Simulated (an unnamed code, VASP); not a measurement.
# Cross-check of Ti28Si19O94 (undercooled, nearly rigid 60TiO2-40SiO2 (mol %) at 1500 K) between VASP and the unnamed code

One calculation is typed for both programs; each brings its own data sets. How far apart do they land? The structure shown is the start of the unnamed-code relaxation below; VASP solves that cell, so the two are compared at the walk's first step.

Main program and level: unnamed code; plane waves, with VASP 6.6.1 beside it; revPBE.

### Step 1. The structure

The cell holds 141 atoms: 28 Ti, 19 Si and 94 O. Its edges and angles: a = 12.901 Å, b = 12.901 Å, c = 12.901 Å, α = 90.0°, β = 90.0°, γ = 90.0°. As first built, before any earlier steps moved the atoms or strained the cell (in the runner's words): 141 atoms (28 Ti, 19 Si, 94 O) placed at random at 2.96 g/cm^3, melted at 4000 K for 10 ps at fixed volume with the Morse and Coulomb pair potential with partial charges (Pedone, Malavasi, Menziani, Cormack and Segre, J. Phys. Chem. B 110, 11780 (2006)). Snapshot at the end of a hold of 10 ps at 1500 K and zero pressure. The cell carries charge +1.

### Step 2. The unnamed code: relaxation, revPBE

The unnamed code runs on its default PAW (the set named soft_2) files.

The two programs are compared at the cell with which this relaxation starts, whose forces are those of its first step.

Input file input.yaml:

```yaml
crystal:
  lattice:
    - [12.90086, 0.0, 0.0]
    - [0.0, 12.90086, 0.0]
    - [0.0, 0.0, 12.90086]
  atoms:
    - { symbol: Ti, position: [0.51071, 0.93008, 0.81153] }
    - { symbol: Ti, position: [0.81306, 0.68548, 0.69407] }
    - { symbol: Ti, position: [0.49572, 0.13026, 0.0918] }
    - { symbol: Ti, position: [0.32771, 0.86198, 0.31644] }
    - { symbol: Ti, position: [0.68296, 0.27602, 0.92453] }
    - { symbol: Ti, position: [0.91359, 0.80749, 0.28561] }
    - { symbol: Ti, position: [0.48533, 0.86979, 0.08197] }
    - { symbol: Ti, position: [0.10919, 0.93197, 0.00349] }
    - { symbol: Ti, position: [0.11366, 0.31292, 0.02877] }
    - { symbol: Ti, position: [0.80439, 0.2752, 0.58112] }
    - { symbol: Ti, position: [0.97909, 0.03672, 0.4133] }
    - { symbol: Ti, position: [0.91082, 0.4646, 0.24418] }
    - { symbol: Ti, position: [0.73525, 0.63101, 0.33951] }
    - { symbol: Ti, position: [0.59201, 0.83972, 0.32087] }
    - { symbol: Ti, position: [0.60747, 0.46616, 0.52928] }
    - { symbol: Ti, position: [0.12633, 0.49403, 0.61291] }
    - { symbol: Ti, position: [0.62208, 0.82862, 0.58317] }
    - { symbol: Ti, position: [0.25684, 0.72723, 0.10219] }
    - { symbol: Ti, position: [0.28203, 0.97922, 0.7976] }
    - { symbol: Ti, position: [0.57741, 0.43638, 0.09744] }
    - { symbol: Ti, position: [0.47594, 0.19464, 0.74424] }
    - { symbol: Ti, position: [0.23585, 0.30708, 0.37095] }
    - { symbol: Ti, position: [0.34828, 0.3639, 0.13331] }
    - { symbol: Ti, position: [0.94048, 0.87878, 0.79971] }
    - { symbol: Ti, position: [0.74666, 0.61819, 0.97593] }
    - { symbol: Ti, position: [0.06739, 0.27578, 0.77082] }
    - { symbol: Ti, position: [0.22418, 0.69306, 0.493] }
    - { symbol: Ti, position: [0.55219, 0.5793, 0.77748] }
    - { symbol: Si, position: [0.10186, 0.62795, 0.27393] }
    - { symbol: Si, position: [0.69291, 0.04207, 0.93148] }
[... 105 atom lines left out ...]
    - { symbol: O, position: [0.41725, 0.05292, 0.79121] }
    - { symbol: O, position: [0.12566, 0.18722, 0.67788] }
    - { symbol: O, position: [0.88953, 0.00402, 0.75356] }
    - { symbol: O, position: [0.60174, 0.51746, 0.65917] }
    - { symbol: O, position: [0.21023, 0.99194, 0.91566] }
    - { symbol: O, position: [0.4336, 0.00623, 0.08985] }
total_charge: 1
kpoints:
  mp_grid: { grid: [1, 1, 1] }
hamiltonian:
  xc: revpbe
scf:
  occupations: { method: fermi_dirac, width: 0.01 }
  lower_state_search: "off"
output:
  forces: true
magnetization:
  spin_polarized: true
  initial_magnetization: 1
relax:
  f_tol: 0.05
  max_steps: 90
```

On the command line:

```console
$ dft run input.yaml --threads 8 --pin off --max-ram 15872MiB --backend cpu --events-out ev --progress --plain --runs-dir out
```

Numbers of over 12 decimals in the logs are rounded to 6 here.

The log of the run:

```text
Engine: dft, aarch64-unknown-linux-gnu
Pseudopotentials: kind: paw
Pseudopotential: Ti, paw, valence charge 12, recommended cutoff 420 eV (normal), Ti.paw
Pseudopotential: Si, paw, valence charge 4, recommended cutoff 420 eV (normal), Si.paw
Pseudopotential: O, paw, valence charge 6, recommended cutoff 420 eV (normal), O.paw
Functional definition: revPBE
  parameter kappa = 1.245
  parameter beta = 0.066725
  exchange = pbe_x(kappa = kappa, mu = beta*pi^2/3)
  correlation = pbe_c(beta = beta)
Crystal: 141 atoms, lattice volume = 2147.118 Å³
Basis set: ecut = 420 eV, 41923 PW (Γ), exchange–correlation on 180×180×180 points (8 copies of the dense FFT grid, shifted against one another)
Bands: 629, of which v1, the nominal top of the filled ones, is band 488 counted from 1 (487 counted from 0)
Symmetry: 1 space group operations
Space group: P1 (ITA 1), of the structure as read, at distance tolerance 1.3e-4 Å
Magnetic group: BNS 1.1 (UNI 1), of the structure as read, at distance tolerance 1.3e-4 Å
k-points: 1
Non-local potential: Ti, projectors of the file, l = 0: 3, l = 1: 2, l = 2: 3, l = 3: 1
Non-local potential: Si, projectors of the file, l = 0: 2, l = 1: 2, l = 2: 2
Non-local potential: O, projectors of the file, l = 0: 2, l = 1: 2, l = 2: 1
PAW form: soft (Blöchl's): semilocal exchange-correlation on the pseudo side does not see the compensation charge
PAW frozen core: Ti, regenerated for the run's functional, and the local potential with it (the file was generated under x = pbe(κ = 0.804, μ = 0.219515), c = pbe(β = 0.066725))
PAW frozen core: Si, regenerated for the run's functional, and the local potential with it (the file was generated under x = pbe(κ = 0.804, μ = 0.219515), c = pbe(β = 0.066725))
PAW frozen core: O, regenerated for the run's functional, and the local potential with it (the file was generated under x = pbe(κ = 0.804, μ = 0.219515), c = pbe(β = 0.066725))
PAW one-centre angular grid: Ti, 590 points (default); XC on 64 Gauss nodes
PAW one-centre angular grid: Si, 110 points (default); XC on 64 Gauss nodes
PAW one-centre angular grid: O, 110 points (default); XC on 64 Gauss nodes
Initial density: superposition of atomic densities (chi_scale 0.1, normalization cell, long waves kept (reshape's long-wave potential 0.79 eV rms))
Starting moments: Σ|m| = 1 μB on 141 of 141 sites
Initial wavefunctions: pseudopotential atomic-orbital guess
Functional: x = revpbe(κ = 1.245, μ = 0.219515), c = pbe(β = 0.066725)
SCF iter   1: F=—  HF=-135895.100784 eV  |F-HF|=—  |Δ(HF+E_count)|=         —  Δρ=4.24e-2 (↑4.20e-2 ↓4.24e-2)  dr2=3.27e2  dr2_m=1.63e-1  M=1.000 μB ∫|m|=1.059 μB  β_m=1.00  ethr=3.10e-3  ⟨swp⟩=6.0  Hψ=4694  notcnv=0  defer=240
preconditioner: auto → Resta (q_TF=auto, 2.392 Å⁻¹)  ε∞=6.1  [insulator: Δε(μ)=0.054 eV  Ē_g=9.715 eV  σ=0.010 eV  W_gap=0.87  n_scr=484 (ndim 8)  ℏωp=22.0 eV  f_vac=0.091  D(μ)=18.92/eV (n_scr^D=80)  ε∞_Penn≈6.1]
spin=Collinear: Resta preconditioning applied to the charge; magnetization (m = ρ↑ − ρ↓) channel mixes plain (no charge-response kernel on spin).
SCF iter   2: F=—  HF=-135855.004728 eV  |F-HF|=—  |Δ(HF+E_count)|=         —  Δρ=2.83e-2 (↑2.73e-2 ↓2.83e-2)  dr2=9.98e1  dr2_m=1.33e-1  M=0.085 μB ∫|m|=0.271 μB  β_m=0.30  ethr=3.10e-3  ⟨swp⟩=3.0  Hψ=2416  notcnv=0  defer=256
Mixer restart at iter 2: flushing history
preconditioner: auto → Kerker (q_TF=auto, 2.392 Å⁻¹)  [metal: Δε(μ)=0.003 eV  Ē_g=10.468 eV  σ=0.010 eV  W_gap=0.08  n_scr=484 (ndim 8)  ℏωp=22.0 eV  f_vac=0.096  D(μ)=53.39/eV (n_scr^D=340)]
spin=Collinear: Kerker preconditioning applied to the charge; magnetization (m = ρ↑ − ρ↓) channel mixes plain (no charge-response kernel on spin).
SCF iter   3: F=—  HF=-135843.304200 eV  |F-HF|=—  |Δ(HF+E_count)|=    1.17e1  Δρ=1.95e-2 (↑1.88e-2 ↓1.95e-2)  dr2=5.79e1  dr2_m=7.29e-2  M=0.137 μB ∫|m|=0.288 μB  β_m=0.30  ethr=3.10e-3  ⟨swp⟩=2.0  Hψ=2024  notcnv=0  defer=270
SCF iter   4: F=—  HF=-135835.066111 eV  |F-HF|=—  |Δ(HF+E_count)|=    8.24e0  Δρ=1.26e-2 (↑1.12e-2 ↓1.26e-2)  dr2=2.38e1  dr2_m=1.11e-1  M=0.961 μB ∫|m|=1.035 μB  β_m=0.30  ethr=3.10e-3  ⟨swp⟩=6.0  Hψ=3945  notcnv=0  defer=272
SCF iter   5: F=—  HF=-135833.088726 eV  |F-HF|=—  |Δ(HF+E_count)|=    1.98e0  Δρ=8.32e-3 (↑7.62e-3 ↓8.32e-3)  dr2=1.10e1  dr2_m=5.84e-2  M=0.235 μB ∫|m|=0.384 μB  β_m=0.30  ethr=2.44e-3  ⟨swp⟩=2.0  Hψ=1560  notcnv=0  defer=272
SCF iter   6: F=—  HF=-135832.510256 eV  |F-HF|=—  |Δ(HF+E_count)|=   5.78e-1  Δρ=6.16e-3 (↑5.09e-3 ↓6.16e-3)  dr2=6.54e0  dr2_m=4.47e-2  M=0.606 μB ∫|m|=0.701 μB  β_m=0.30  ethr=1.12e-3  ⟨swp⟩=2.0  Hψ=1456  notcnv=0  defer=274
[...]
- { symbol: Si, position: [0.320442, 0.087615, 0.430752] }
    - { symbol: Si, position: [0.218642, 0.579748, 0.894728] }
    - { symbol: Si, position: [0.160179, 0.082410, 0.604765] }
    - { symbol: Si, position: [0.018894, 0.118029, 0.170783] }
    - { symbol: Si, position: [0.726886, 0.00506392, 0.456971] }
    - { symbol: Si, position: [0.037034, 0.730516, 0.625811] }
    - { symbol: Si, position: [0.741904, 0.861610, 0.086634] }
    - { symbol: Si, position: [0.841283, 0.432168, 0.778240] }
    - { symbol: Si, position: [0.351378, 0.452513, 0.544078] }
    - { symbol: Si, position: [0.541496, 0.164876, 0.484156] }
    - { symbol: Si, position: [0.369646, 0.418885, 0.793207] }
    - { symbol: Si, position: [0.616134, 0.246970, 0.272964] }
    - { symbol: Si, position: [0.850271, 0.122674, 0.769397] }
    - { symbol: O, position: [0.561069, 0.811807, 0.456518] }
    - { symbol: O, position: [0.774349, 0.128426, 0.876663] }
    - { symbol: O, position: [0.833486, 0.862522, 0.174432] }
    - { symbol: O, position: [0.035036, 0.447497, 0.522367] }
    - { symbol: O, position: [0.344246, 0.852024, 0.791655] }
    - { symbol: O, position: [0.913345, 0.709589, 0.600293] }
    - { symbol: O, position: [0.655931, 0.621453, 0.865284] }
    - { symbol: O, position: [0.040732, 0.818511, 0.718286] }
    - { symbol: O, position: [0.556981, 0.150267, 0.213489] }
    - { symbol: O, position: [0.751745, 0.376940, 0.850363] }
    - { symbol: O, position: [0.689025, 0.347549, 0.539422] }
    - { symbol: O, position: [0.083897, 0.615702, 0.661575] }
    - { symbol: O, position: [0.302437, 0.733364, 0.621920] }
    - { symbol: O, position: [0.607345, 0.117114, 0.991244] }
    - { symbol: O, position: [0.203684, 0.630637, 0.192504] }
    - { symbol: O, position: [0.668668, 0.541653, 0.066168] }
    - { symbol: O, position: [0.281366, 0.175479, 0.347667] }
    - { symbol: O, position: [0.903074, 0.416537, 0.376318] }
    - { symbol: O, position: [0.858484, 0.369015, 0.670597] }
    - { symbol: O, position: [0.087639, 0.218312, 0.131586] }
    - { symbol: O, position: [0.285620, 0.974061, 0.390272] }
    - { symbol: O, position: [0.234842, 0.378121, 0.054211] }
    - { symbol: O, position: [0.884294, 0.571633, 0.967381] }
    - { symbol: O, position: [0.064166, 0.016060, 0.108913] }
[...]
- { symbol: O, position: [0.464558, 0.873662, 0.266459] }
    - { symbol: O, position: [0.885638, 0.343433, 0.173441] }
    - { symbol: O, position: [0.417747, 0.053948, 0.788389] }
    - { symbol: O, position: [0.129635, 0.177207, 0.683531] }
    - { symbol: O, position: [0.890001, 0.00360742, 0.754291] }
    - { symbol: O, position: [0.600475, 0.516892, 0.660379] }
    - { symbol: O, position: [0.206104, 1.001578, 0.908732] }
    - { symbol: O, position: [0.432257, 0.00725315, 0.089239] }
```

Run time: 10 min. Hardware: 8 threads of Arm Neoverse V2, shared host; peak memory 6 GiB.

In the SCF lines HF is the Harris–Foulkes energy and dr2 the Hartree energy of the density residual, in eV; the loop may stop once dr2 is under the threshold and the program's other checks hold. Hψ counts applications of the Hamiltonian.

### Step 3. VASP: single point, revPBE, start cell

The same cell, functional, mesh and smearing now go to VASP, with its own data sets.

Lines of VASP's logs that name or quote its potential files are left out.

Input file INCAR:

```
SYSTEM = Ti28Si19O94
PREC = Accurate
ENCUT = 520
EDIFF = 1E-06
NELM = 200
ISMEAR = -1
SIGMA = 0.01
LREAL = Auto
ALGO = Normal
GGA = RE
NELECT = 975
NBANDS = 592
ISPIN = 2
MAGMOM = -0 0 0 -0.01 -0 -0 -0 -0 -0 -0 -0 -0 -0 -0 -0 -0 -0 -0.02 -0 -0 -0 -0 -0 0 -0 0 -0.01 -0 -0 0 -0 -0 -0 0 -0 -0 0 0 0 -0 0 0 0 0 -0 0 -0 0 0 0 0 0 0 0 0 0 0 0 -0 0 0 0.28 0 0 0 0 0 0 0 0 0 -0 0 -0 0 0 0 0 0 0 0 0 0 0 0 0 0.01 0.02 0 0 0 0 -0 0 0 0 0 0 0.09 0.03 0 0.01 0 0 0 0 0.24 0 0 0 0 0 0 0 0.04 0 0 0 0 0 0 0 0 0 0 0 0 0 0.07 0 0 0 0 0 0 0 0 0 0 0 0
LASPH = .TRUE.
LMAXMIX = 4
LORBIT = 11
LWAVE = .FALSE.
LCHARG = .FALSE.
ISIF = 2
GGA_COMPAT = .FALSE.
NCORE = 4
```

Input file POSCAR:

```
Ti28Si19O94
1.0
   12.9008600000      0.0000000000      0.0000000000
    0.0000000000     12.9008600000      0.0000000000
    0.0000000000      0.0000000000     12.9008600000
Ti Si O
28 19 94
Direct
    0.5107101387      0.9300775297      0.8115272935
    0.8130620749      0.6854814330      0.6940700077
    0.4957188901      0.1302626337      0.0918000815
    0.3277068350      0.8619812943      0.3164362686
    0.6829622211      0.2760203583      0.9245275121
    0.9135902568      0.8074888031      0.2856088664
    0.4853319856      0.8697869754      0.0819712794
    0.1091865193      0.9319688765      0.0034881396
    0.1136590894      0.3129171234      0.0287732756
    0.8043882346      0.2751987077      0.5811162977
    0.9790897661      0.0367184823      0.4132980282
    0.9108229994      0.4645969338      0.2441775199
    0.7352533087      0.6310121961      0.3395122496
    0.5920070445      0.8397192125      0.3208700815
    0.6074711298      0.4661627209      0.5292825440
    0.1263326631      0.4940290802      0.6129126275
    0.6220825588      0.8286191773      0.5831704243
    0.2568433422      0.7272305877      0.1021869860
    0.2820277098      0.9792215403      0.7975979896
    0.5774111183      0.4363817606      0.0974431162
    0.4759372631      0.1946381869      0.7442372059
    0.2358524936      0.3070803032      0.3709520141
    0.3482791070      0.3638982207      0.1333089422
    0.9404799370      0.8787786241      0.7997063762
    0.7466634007      0.6181913454      0.9759271862
    0.0673908561      0.2757800643      0.7708168293
    0.2241788532      0.6930623230      0.4929981412
    0.5521879937      0.5793024651      0.7774830515
    0.1018614263      0.6279503847      0.2739274746
    0.6929072946      0.0420669630      0.9314805370
[... 105 atom lines left out ...]
    0.4172512530      0.0529189527      0.7912108185
    0.1256582894      0.1872200768      0.6778772888
    0.8895298453      0.0040229876      0.7535621656
    0.6017428295      0.5174616266      0.6591731094
    0.2102262950      0.9919416225      0.9156598862
    0.4335990004      0.0062321427      0.0898467234
```

Input file KPOINTS:

```
Automatic mesh
0
Gamma
1 1 1
0 0 0
```

Potentials, in the order of the species: Ti_sv, Si and O (PBE family, release 64).

On the command line:

```console
$ mpirun -np 16 vasp_gam
```

The log of the run:

```text
[banner, memory and clock lines left out]
running   16 mpi-ranks, on    1 nodes
[...]
|                                                                             |
|               ----> ADVICE to this user running VASP <----                  |
|                                                                             |
|     You enforced a specific xc type in the INCAR file but a different       |
|     [... a line on the potential file left out ...]
|     I HOPE YOU KNOW WHAT YOU ARE DOING!                                     |
|                                                                             |

 LDA part: xc-table for (Slater+PW92), standard interpolation
 POSCAR, INCAR and KPOINTS ok, starting setup
[...]
entering main loop
       N       E                     dE             d eps       ncg     rms          rms(c)
DAV:   1     0.161819962604E+05    0.16182E+05   -0.54137E+05  2368   0.184E+03
DAV:   2     0.220143605161E+04   -0.13981E+05   -0.13156E+05  2448   0.550E+02
DAV:   3    -0.110298223640E+04   -0.33044E+04   -0.31847E+04  2720   0.249E+02
DAV:   4    -0.141272410556E+04   -0.30974E+03   -0.30843E+03  3224   0.846E+01
DAV:   5    -0.144375057069E+04   -0.31026E+02   -0.31001E+02  3800   0.202E+01BRMIX: very serious problems
 the old and the new charge density differ
 old charge density:   976.00000 new  975.00001
    0.142E+02
DAV:   6    -0.114856816476E+04    0.29518E+03   -0.17958E+03  3440   0.902E+01    0.568E+01
DAV:   7    -0.115483930483E+04   -0.62711E+01   -0.40621E+02  3480   0.377E+01    0.400E+01
DAV:   8    -0.114978287053E+04    0.50564E+01   -0.52964E+01  3416   0.170E+01    0.153E+01
DAV:   9    -0.115030107690E+04   -0.51821E+00   -0.18983E+01  3584   0.760E+00    0.919E+00
[...]
DAV:  24    -0.115020109097E+04   -0.11791E-04   -0.53268E-05  2776   0.101E-02    0.267E-02
DAV:  25    -0.115020109018E+04    0.79761E-06   -0.19020E-05  2800   0.671E-03    0.200E-02
DAV:  26    -0.115020109005E+04    0.12387E-06   -0.84706E-06  2320   0.449E-03
   1 F= -.11502011E+04 E0= -.11501951E+04  d E =-.119843E-01  mag=    -0.9976
```

From OUTCAR (step 3):

```text
 magnetization (x)
# of ion       s       p       d       tot
------------------------------------------
    1        0.000  -0.000   0.001   0.001
    2       -0.000  -0.000   0.000  -0.000
    3        0.000   0.000   0.001   0.001
    4        0.000  -0.001   0.007   0.006
    5        0.000   0.000   0.001   0.002
    6        0.000   0.000   0.002   0.002
[...]
139       -0.000  -0.007   0.000  -0.007
  140       -0.000  -0.001   0.000  -0.001
  141       -0.000  -0.002   0.000  -0.002
--------------------------------------------------
tot         -0.008  -0.884   0.072  -0.821
```

The magnetic state follows from one typed start and may not be the lowest.

### Step 4. Differences

Known differences besides the potentials themselves: VASP starts from the moments at which the unnamed code ended; the cutoff is 420 eV in the unnamed code and 520 eV in VASP (PREC = Accurate, projectors in real space); the unnamed code makes its cores anew for this functional, VASP keeps those of its PBE data sets. Total energies have different zeros and are not compared.

Forces on 10 of the 141 atoms, those with the largest forces and the largest differences (eV/Å; atoms numbered as in POSCAR):

```tsv
atom	unnamed code x, y, z	VASP x, y, z
Ti4	0.563, 0.431, 0.424	0.626, 0.461, 0.497
Ti7	0.540, 0.680, -0.149	0.576, 0.702, -0.107
Ti18	0.064, 0.724, -0.446	0.094, 0.713, -0.452
Ti21	0.049, 0.012, -0.047	-0.034, -0.055, -0.092
Si29	-0.881, -0.028, -0.500	-0.891, -0.037, -0.518
Si36	-0.307, -0.407, -0.553	-0.348, -0.428, -0.587
Si40	-0.602, -0.127, 0.589	-0.600, -0.134, 0.605
O87	-0.579, -0.436, 0.056	-0.604, -0.500, 0.061
O109	0.004, -0.001, 0.017	0.094, 0.019, 0.061
O129	-0.250, -0.290, -0.342	-0.322, -0.295, -0.435
```

The forces differ by 28 meV/Å r.m.s., which is 15.8 % of the r.m.s. force of 0.177 eV/Å (both taken over all components). Moments aren't recorded for both runs of this pair, so they may hold unlike magnetic states. The cell carries a charge of +1 e against a uniform background, so its pressure also hangs on how the neutralising background is counted, and in a defect's cell a gap may be the spacing between its levels.

### Step 5. What came out

- r.m.s. force difference (single point, revPBE, start cell): 28 meV/Å

**Reading.** The r.m.s. force difference is 28 meV/Å (single point, revPBE, start cell), beyond the 12 meV/Å picked in this series as the mark of a large difference. What causes the difference of the single point, revPBE, start cell pair stays open here. Such differences can come from data sets, numerical settings and the points named under the comparisons, not from the functional's error against experiment.

[Lines on the potential files, build, host, timing and source positions are cut from VASP's logs without a mark.]

[Logs are printed without paths, hosts, clocks, repeated set-up lines and the standing remarks that a program may print on its own settings, such as how far it seeks lower states.]

[Hosts, paths, dates, database ids (printed as entryN), source tags and the programs' standing remarks are cut or masked in the printed files.]

[VASP runs that did not converge can be left out without a line of their own.]
